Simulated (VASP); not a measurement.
Crystal: SrMg.

```
CELL_PARAMETERS angstrom
2.04181 1.17884 5.52242
-2.04181 1.17884 5.52242
0.00000 -2.35768 5.52242
ATOMIC_POSITIONS crystal
Sr 0.50000 0.50000 0.50000
Mg 0.00000 0.00000 0.00000
```

The cell comes from a database or a generator and needn't be the stable form of this composition.

| Quantity | Value |
| --- | --- |
| Program | VASP 6.6.1 |
| Task | relaxation of cell and atoms |
| Functional | r2SCAN |
| Potentials or basis | VASP PAW PBE potentials, release 64 (Sr_sv, Mg) |
| Cutoff | 600 eV |
| k mesh | 8 × 8 × 8 |
| Occupations | methfessel-paxton, width 0.1 eV |
| Spin | no spin polarisation |

At the start: pressure 0.2 GPa; volume 39.88 Å³/atom.

Q: How do energy, volume and symmetry change on relaxing?

A: Over 8 steps the energy falls by 5.8 meV/atom and the volume is 39.86 Å³/atom (-0.1 %); space group R-3m (No. 166, to 0.05 Å).

The path:
| step | energy change (eV) | largest force (eV/Å) | pressure (GPa) | volume (Å³) |
| --- | --- | --- | --- | --- |
| 1 | 0.0000 | 0.0000 | 0.25 | 79.75 |
| 2 | -0.0051 | 0.0000 | 0.04 | 80.46 |
| 3 | -0.0070 | 0.0000 | -0.53 | 82.40 |
| 4 | -0.0088 | 0.0000 | -0.29 | 81.55 |
| 5 | -0.0109 | 0.0000 | -0.18 | 80.69 |
| 6 | -0.0113 | 0.0000 | -0.11 | 80.15 |
| 7 | -0.0113 | 0.0000 | -0.10 | 80.11 |
| 8 | -0.0115 | 0.0000 | 0.00 | 79.71 |

Final structure:
```
CELL_PARAMETERS angstrom
2.00808 1.15937 5.70648
-2.00808 1.15937 5.70648
0.00000 -2.31873 5.70648
ATOMIC_POSITIONS crystal
Sr 0.50000 0.50000 0.50000
Mg 0.00000 0.00000 0.00000
```

Caveat: the PAW data sets were made with another functional, which shifts forces and pressure a little.

Cost: the r2SCAN cell relaxation behind this (2 atoms in its input) took 25 min of wall time on one MPI rank of Intel Xeon Platinum 8488C (Sapphire Rapids). Command: `mpirun -np 1 vasp_std > vasp.out`. The host was shared with other jobs.
